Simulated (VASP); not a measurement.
# NbCrF6 (I4/mmm) in VASP: single point with LDA+U

Aim: the single point of NbCrF6 with LDA+U.

Everything below comes from runs of VASP 6.6.1. Logs are shortened: lines on timing, memory, paths and dates and some standing lists are left out, and cuts for length are marked.

## Step 1: The cell of the first run

The structure is tetragonal, space group I4/mmm (No. 139). Conventional cell: a = 5.540 Å, b = 5.540 Å, c = 8.453 Å, α = 90.00°, β = 90.00°, γ = 90.00°. Nb (site symmetry 4/mmm) has 6 F at 1.83 to 1.91 Å within 2.4 Å. Cr (site symmetry 4/mmm) has 6 F at 2.01 to 2.40 Å within 2.7 Å. F (site symmetry m2m) has 1 Nb at 1.91 Å and 1 Cr at 2.01 Å within 2.5 Å. F (site symmetry 4mm) has 1 Nb at 1.83 Å within 2.4 Å.

## Step 2: Single point, LDA+U, collinear spin, antiferromagnetic start

Input file INCAR:

```
SYSTEM = NbCrF6
  PREC = Accurate
  ENCUT = 520
  EDIFF = 1E-7
  ISMEAR = -1
  SIGMA = 0.1
  LREAL = Auto
  LASPH = .TRUE.
  NELM = 150
  ALGO = Normal
  ISIF = 2
  LWAVE = .FALSE.
  LCHARG = .FALSE.
  ISPIN = 2
  MAGMOM = 0.35 -0.35 3.52 -3.52 0.03 -0.03 -0.03 0.03 -0.03 0.03 -0.03 0.03 0.01 -0.01 0.01 -0.01
  LORBIT = 11
  LMAXMIX = 4
  LDAU = .TRUE.
  LDAUTYPE = 2
  LDAUL = -1 2 -1
  LDAUU = 0 5.6 0
  LDAUJ = 0 0 0
  LDAUPRINT = 1
  NBANDS = 85
  KPAR = 4
```

Input file KPOINTS:

```
Automatic mesh
0
G
  4 8 8
  0 0 0
```

Input file POSCAR:

```
NbCrF6
1.0
   -5.5402000000      5.5402000000      8.4530000000
    0.0000000000      0.0000000000      8.4530000000
    0.0000000000      5.5402000000      0.0000000000
Nb Cr F
2 2 12
Direct
    0.0000000000      0.0000000000      0.0000000000
    0.5000000000      0.0000000000      0.0000000000
    0.0000000000      0.5000000000      0.0000000000
    0.5000000000      0.5000000000      0.0000000000
    0.7560000000      0.2440000000      0.4880000000
    0.2560000000      0.2440000000      0.4880000000
    0.7440000000      0.7560000000      0.0000000000
    0.2440000000      0.7560000000      0.0000000000
    0.7440000000      0.7560000000      0.5120000000
    0.2440000000      0.7560000000      0.5120000000
    0.2560000000      0.2440000000      0.0000000000
    0.7560000000      0.2440000000      0.0000000000
    0.0000000000      0.2160000000      0.0000000000
    0.5000000000      0.2160000000      0.0000000000
    0.0000000000      0.7840000000      0.0000000000
    0.5000000000      0.7840000000      0.0000000000
```

Potentials or basis: VASP PAW LDA potentials, release 64 (Nb_sv, Cr_pv, F).

Started as:

```bash
$ cat potpaw_LDA.64/Nb_sv/POTCAR potpaw_LDA.64/Cr_pv/POTCAR potpaw_LDA.64/F/POTCAR > POTCAR
$ mpirun -np 4 vasp_std > vasp.out
```

OUTCAR:

```text
SYSTEM = NbCrF6
   PREC = Accurate
   ENCUT = 520
   EDIFF = 1E-7
   ISMEAR = -1
   LREAL = Auto
   LASPH = .TRUE.
   NELM = 150
   ISIF = 2
   ISPIN = 2
   LORBIT = 11

 ion  position               nearest neighbor table
   1  0.000  0.000  0.000-  13 1.83  15 1.83  10 1.91  12 1.91   5 1.91   8 1.91
   2  0.500  0.000  0.000-  14 1.83  16 1.83   9 1.91  11 1.91   6 1.91   7 1.91
   3  0.000  0.500  0.000-   9 2.01   7 2.01  11 2.01   6 2.01  15 2.40  13 2.40
   4  0.500  0.500  0.000-  10 2.01   8 2.01  12 2.01   5 2.01  16 2.40  14 2.40
   5  0.756  0.244  0.488-   1 1.91   4 2.01
   6  0.256  0.244  0.488-   2 1.91   3 2.01
   7  0.744  0.756  0.000-   2 1.91   3 2.01
   8  0.244  0.756  0.000-   1 1.91   4 2.01
   9  0.744  0.756  0.512-   2 1.91   3 2.01
  10  0.244  0.756  0.512-   1 1.91   4 2.01
  11  0.256  0.244  0.000-   2 1.91   3 2.01
  12  0.756  0.244  0.000-   1 1.91   4 2.01
  13  0.000  0.216  0.000-   1 1.83   3 2.40
  14  0.500  0.216  0.000-   2 1.83   4 2.40
  15  0.000  0.784  0.000-   1 1.83   3 2.40
  16  0.500  0.784  0.000-   2 1.83   4 2.40

  LATTYP: Found a simple tetragonal cell.
 ALAT       =     5.5402000000
 C/A-ratio  =     1.5257571929

  Lattice vectors:

 A1 = (   5.5402000000,   0.0000000000,   0.0000000000)
 A2 = (   0.0000000000,   5.5402000000,   0.0000000000)
 A3 = (   0.0000000000,   0.0000000000,   8.4530000000)

Analysis of symmetry for initial positions (statically):
=====================================================================
 Subroutine PRICEL returns following result:

  LATTYP: Found a body centered tetragonal cell.
 ALAT       =     5.5402000000
 C/A-ratio  =     1.5257571929
[... 12 lines left out ...]
 Subroutine GETGRP returns: Found 16 space group operations
 (whereof 16 operations were pure point group operations)
 out of a pool of 16 trial point group operations.

The static configuration has the point symmetry D_4h.

Analysis of symmetry for dynamics (positions and initial velocities):
=====================================================================
 Subroutine PRICEL returns following result:

  LATTYP: Found a body centered tetragonal cell.
 ALAT       =     5.5402000000
 C/A-ratio  =     1.5257571929
[... 12 lines left out ...]
 Subroutine GETGRP returns: Found 16 space group operations
 (whereof 16 operations were pure point group operations)
 out of a pool of 16 trial point group operations.

The dynamic configuration has the point symmetry D_4h.

Analysis of structural, dynamic, and magnetic symmetry:
=====================================================================
 Subroutine PRICEL returns following result:

  LATTYP: Found a body centered tetragonal cell.
 ALAT       =     5.5402000000
 C/A-ratio  =     1.5257571929
[... 12 lines left out ...]
 Subroutine GETGRP returns: Found 16 space group operations
 (whereof 16 operations were pure point group operations)
 out of a pool of 16 trial point group operations.

The overall configuration has the point symmetry D_4h.

 Subroutine INISYM returns: Found 16 space group operations
 (whereof 16 operations are pure point group operations),
 and found     2 'primitive' translations

----------------------------------------------------------------------------------------

                                     Primitive cell

  volume of cell :     129.7274

  direct lattice vectors                    reciprocal lattice vectors
    -2.770100000 -2.770100000  4.226500000    -0.180498899  0.000000000  0.118301195
     2.770100000  2.770100000  4.226500000    -0.000000000  0.180498899  0.118301195
    -2.770100000  2.770100000 -4.226500000    -0.180498899  0.180498899  0.000000000

  length of vectors
     5.762830057  5.762830057  5.762830057     0.215812477  0.215812477  0.255263991

  position of ions in fractional coordinates (direct lattice)
     0.000000000  0.000000000  0.000000000
     0.500000000  0.500000000  0.000000000
[... 142 lines left out ...]
 -0.0000  0.0000 -0.0000  0.9425  0.0000
 -0.0000 -0.0000 -0.0000  0.0000  0.9517

spin component  2

  0.0945  0.0000  0.0000  0.0000  0.0000
  0.0000  0.0143 -0.0000 -0.0000 -0.0000
  0.0000 -0.0000  0.0377  0.0000  0.0000
  0.0000 -0.0000  0.0000  0.0143  0.0000
  0.0000 -0.0000  0.0000  0.0000  0.0414

 occupancies and eigenvectors

  o =  0.0143  v =  0.0000  0.0000  0.0000  0.0000  0.0000  0.0000  1.0000 -0.0000 -0.0000 -0.0000      0.0000  0.0000  0.0000  0.0000  0.0000  0.0000  0.0000  0.0000  0.0000  0.0000
  o =  0.0143  v =  0.0000  0.0000  0.0000  0.0000  0.0000  0.0000  0.0000 -0.0000  1.0000  0.0000      0.0000  0.0000  0.0000  0.0000  0.0000  0.0000  0.0000  0.0000  0.0000  0.0000
  o =  0.0377  v =  0.0000  0.0000  0.0000  0.0000  0.0000  0.0000  0.0000  1.0000  0.0000 -0.0000      0.0000  0.0000  0.0000  0.0000  0.0000  0.0000  0.0000  0.0000  0.0000  0.0000
  o =  0.0414  v =  0.0000  0.0000  0.0000  0.0000  0.0000  0.0000 -0.0000 -0.0000  0.0000 -1.0000      0.0000  0.0000  0.0000  0.0000  0.0000  0.0000  0.0000  0.0000  0.0000  0.0000
  o =  0.0945  v =  0.0000  0.0000  0.0000  0.0000  0.0000  1.0000  0.0000  0.0000  0.0000  0.0000      0.0000  0.0000  0.0000  0.0000  0.0000  0.0000  0.0000  0.0000  0.0000  0.0000
  o =  0.1279  v =  1.0000  0.0000  0.0000  0.0000  0.0000  0.0000  0.0000  0.0000  0.0000  0.0000      0.0000  0.0000  0.0000  0.0000  0.0000  0.0000  0.0000  0.0000  0.0000  0.0000
  o =  0.9425  v =  0.0000  0.0018 -0.0000  1.0000  0.0000  0.0000  0.0000  0.0000  0.0000  0.0000      0.0000  0.0000  0.0000  0.0000  0.0000  0.0000  0.0000  0.0000  0.0000  0.0000
  o =  0.9425  v =  0.0000 -1.0000 -0.0000  0.0018  0.0000  0.0000  0.0000  0.0000  0.0000  0.0000      0.0000  0.0000  0.0000  0.0000  0.0000  0.0000  0.0000  0.0000  0.0000  0.0000
  o =  0.9517  v =  0.0000 -0.0000 -0.0000  0.0000 -1.0000  0.0000  0.0000  0.0000  0.0000  0.0000      0.0000  0.0000  0.0000  0.0000  0.0000  0.0000  0.0000  0.0000  0.0000  0.0000
  o =  0.9597  v =  0.0000  0.0000  1.0000  0.0000 -0.0000  0.0000  0.0000  0.0000  0.0000  0.0000      0.0000  0.0000  0.0000  0.0000  0.0000  0.0000  0.0000  0.0000  0.0000  0.0000

atom =   4  type =  2  l = 2

 onsite density matrix

spin component  1

  0.0945  0.0000  0.0000  0.0000  0.0000
  0.0000  0.0143  0.0000 -0.0000 -0.0000
  0.0000  0.0000  0.0377 -0.0000 -0.0000
  0.0000 -0.0000 -0.0000  0.0143  0.0000
  0.0000 -0.0000 -0.0000  0.0000  0.0414

spin component  2

  0.1279 -0.0000 -0.0000  0.0000  0.0000
 -0.0000  0.9425 -0.0000 -0.0000  0.0000
 -0.0000 -0.0000  0.9597  0.0000 -0.0000
  0.0000 -0.0000  0.0000  0.9425  0.0000
  0.0000  0.0000 -0.0000  0.0000  0.9517

 occupancies and eigenvectors

  o =  0.0143  v =  0.0000 -0.1058  0.0000  0.9944  0.0000  0.0000  0.0000  0.0000  0.0000  0.0000      0.0000  0.0000  0.0000  0.0000  0.0000  0.0000  0.0000  0.0000  0.0000  0.0000
  o =  0.0143  v =  0.0000  0.9944  0.0000  0.1058  0.0000  0.0000  0.0000  0.0000  0.0000  0.0000      0.0000  0.0000  0.0000  0.0000  0.0000  0.0000  0.0000  0.0000  0.0000  0.0000
  o =  0.0377  v =  0.0000 -0.0000  1.0000 -0.0000  0.0000  0.0000  0.0000  0.0000  0.0000  0.0000      0.0000  0.0000  0.0000  0.0000  0.0000  0.0000  0.0000  0.0000  0.0000  0.0000
  o =  0.0414  v =  0.0000  0.0000  0.0000 -0.0000 -1.0000  0.0000  0.0000  0.0000  0.0000  0.0000      0.0000  0.0000  0.0000  0.0000  0.0000  0.0000  0.0000  0.0000  0.0000  0.0000
  o =  0.0945  v =  1.0000  0.0000  0.0000  0.0000  0.0000  0.0000  0.0000  0.0000  0.0000  0.0000      0.0000  0.0000  0.0000  0.0000  0.0000  0.0000  0.0000  0.0000  0.0000  0.0000
  o =  0.1279  v =  0.0000  0.0000  0.0000  0.0000  0.0000  1.0000  0.0000  0.0000  0.0000  0.0000      0.0000  0.0000  0.0000  0.0000  0.0000  0.0000  0.0000  0.0000  0.0000  0.0000
  o =  0.9425  v =  0.0000  0.0000  0.0000  0.0000  0.0000  0.0000  0.0253 -0.0000  0.9997 -0.0000      0.0000  0.0000  0.0000  0.0000  0.0000  0.0000  0.0000  0.0000  0.0000  0.0000
  o =  0.9425  v =  0.0000  0.0000  0.0000  0.0000  0.0000  0.0000  0.9997 -0.0000 -0.0253 -0.0000      0.0000  0.0000  0.0000  0.0000  0.0000  0.0000  0.0000  0.0000  0.0000  0.0000
  o =  0.9517  v =  0.0000  0.0000  0.0000  0.0000  0.0000  0.0000  0.0000  0.0000  0.0000  1.0000      0.0000  0.0000  0.0000  0.0000  0.0000  0.0000  0.0000  0.0000  0.0000  0.0000
  o =  0.9597  v =  0.0000  0.0000  0.0000  0.0000  0.0000  0.0000  0.0000  1.0000 -0.0000 -0.0000      0.0000  0.0000  0.0000  0.0000  0.0000  0.0000  0.0000  0.0000  0.0000  0.0000

 number of electron     134.0000027 magnetization      -0.0000000

 Free energy of the ion-electron system (eV)
  ---------------------------------------------------
  ext. energy  EPLUGINS =         0.00000000
  ---------------------------------------------------
  free energy    TOTEN  =      -108.22462183 eV

  energy without entropy =     -107.97111800  energy(sigma->0) =     -108.09786992

 E-fermi :   3.6559     XC(G=0):  -8.9228

 val. band max:        3.6435643105   @ k =  -0.2500   0.0000   0.2500
 cond. band min:       3.6724452701   @ k =   0.2500   0.5000   0.3750
 fundamental gap:      0.0288809596
 Fermi energy:         3.6558853319

 spin component 1

 k-point     1 :       0.0000    0.0000    0.0000
  band No.  band energies     occupation
      1     -54.2172      1.00000
      2     -53.7411      1.00000
      3     -42.1760      1.00000
      4     -42.1760      1.00000
      5     -41.5052      1.00000
      6     -38.8837      1.00000
[... 3929 lines left out ...]
     78       6.5552      0.00000
     79       6.6491      0.00000

 [... further k-points ...]

 [bands above 79 left out]

------------------------ aborting loop because EDIFF is reached ----------------------------------------

  FORCE on cell =-STRESS in cart. coord.  units (eV):
  Direction    XX          YY          ZZ          XY          YZ          ZX
  --------------------------------------------------------------------------------------
  -------------------------------------------------------------------------------------
  Total       12.9526753     12.9526753     18.2651865      0.0000000      0.0000000      0.0000000
  in kB       79.9849555     79.9849555    112.7906083      0.0000000      0.0000000      0.0000000
  external PRESSURE =      90.9201731 kB  Pullay stress =       0.0000000 kB

 VOLUME and BASIS-vectors are now :
 -----------------------------------------------------------------------------
  energy-cutoff  :      520.00
  volume of cell :      259.45
      direct lattice vectors                 reciprocal lattice vectors
    -5.540200000  5.540200000  8.453000000    -0.180498899  0.000000000  0.000000000
     0.000000000  0.000000000  8.453000000     0.180498899  0.000000000  0.118301195
     0.000000000  5.540200000  0.000000000     0.180498899  0.180498899  0.000000000

 POSITION                                       TOTAL-FORCE (eV/Angst)
 -----------------------------------------------------------------------------------
      0.00000      0.00000      0.00000         0.000000     -0.000000      0.000000
     -2.77010      2.77010      4.22650         0.000000     -0.000000     -0.000000
      0.00000      0.00000      4.22650         0.000000     -0.000000      0.000000
     -2.77010      2.77010      8.45300         0.000000     -0.000000      0.000000
     -4.18839      6.89201      8.45300         1.507074      1.507074      0.000000
     -1.41829      4.12191      4.22650         1.507074      1.507074      0.000000
[... 8 lines left out ...]
      0.00000      0.00000      6.62715         0.000000     -0.000000     -3.340133
     -2.77010      2.77010     10.85365         0.000000     -0.000000     -3.340133
 -----------------------------------------------------------------------------------
    total drift:                               -0.000000      0.000000      0.000000

  FREE ENERGIE OF THE ION-ELECTRON SYSTEM (eV)
  ---------------------------------------------------
  free  energy   TOTEN  =      -108.2246218348 eV

  energy  without entropy=     -107.9711180047  energy(sigma->0) =     -108.09786992

 total charge

# of ion       s       p       d       tot
------------------------------------------
    1        2.194   6.161   2.313  10.668
    2        2.194   6.161   2.313  10.668
    3        0.202   6.157   4.104  10.464
    4        0.202   6.157   4.104  10.464
    5        1.728   4.392   0.000   6.120
    6        1.728   4.392   0.000   6.120
[... 8 lines left out ...]
   15        1.738   4.373   0.000   6.110
   16        1.738   4.373   0.000   6.110
--------------------------------------------------
tot         25.565  77.265  12.835 115.664

 magnetization (x)

# of ion       s       p       d       tot
------------------------------------------
    1        0.004   0.006   0.718   0.728
    2       -0.004  -0.006  -0.718  -0.728
    3        0.066   0.012   3.711   3.789
    4       -0.066  -0.012  -3.711  -3.789
    5        0.001   0.021   0.000   0.022
    6       -0.001  -0.021   0.000  -0.022
[... 8 lines left out ...]
   15        0.002   0.010   0.000   0.012
   16       -0.002  -0.010   0.000  -0.012
--------------------------------------------------
tot          0.000   0.000   0.000   0.000
```

Wall time 38 min (4 MPI ranks of Intel Xeon Platinum 8488C (Sapphire Rapids), shared host); peak memory 1.2 GiB.

What came out:

```yaml
Free_energy: -108.2246 eV
Pressure: 9.1 GPa
Largest_force: 3.340 eV/Å
Net_moment: 0.00 μB per cell
Site_moments: Nb +0.73, -0.73; Cr +3.79, -3.79; F +0.02, -0.02, +0.01, -0.01 μB
Valence_electrons_inside_the_program's_atomic_spheres: Nb 10.67; Cr 10.46; F 6.12, 6.11
```

Forces in eV/Å, atoms in the order of the input:
```
Nb   0.000  0.000  0.000
Nb   0.000  0.000  0.000
Cr   0.000  0.000  0.000
Cr   0.000  0.000  0.000
F    1.507  1.507  0.000
F    1.507  1.507  0.000
F   -1.507  1.507  0.000
F   -1.507  1.507  0.000
F   -1.507 -1.507  0.000
F   -1.507 -1.507  0.000
F    1.507 -1.507  0.000
F    1.507 -1.507  0.000
F    0.000  0.000  3.340
F    0.000  0.000  3.340
F    0.000  0.000 -3.340
F    0.000  0.000 -3.340
```

Stress tensor (GPa, compression positive):
```
 8.00  0.00  0.00
 0.00  8.00  0.00
 0.00  0.00 11.28
```

Eigenvalues of the final occupation matrices:
| site | spin | trace | eigenvalues |
| --- | --- | --- | --- |
| site 3 d | 1 | 3.92 | 0.13 0.94 0.94 0.95 0.96 |
| site 3 d | 2 | 0.20 | 0.01 0.01 0.04 0.04 0.09 |
| site 4 d | 1 | 0.20 | 0.01 0.01 0.04 0.04 0.09 |
| site 4 d | 2 | 3.92 | 0.13 0.94 0.94 0.95 0.96 |

Caveat: forces of over 1 eV/Å act on the atoms, so gaps and moduli don't describe the material at rest.
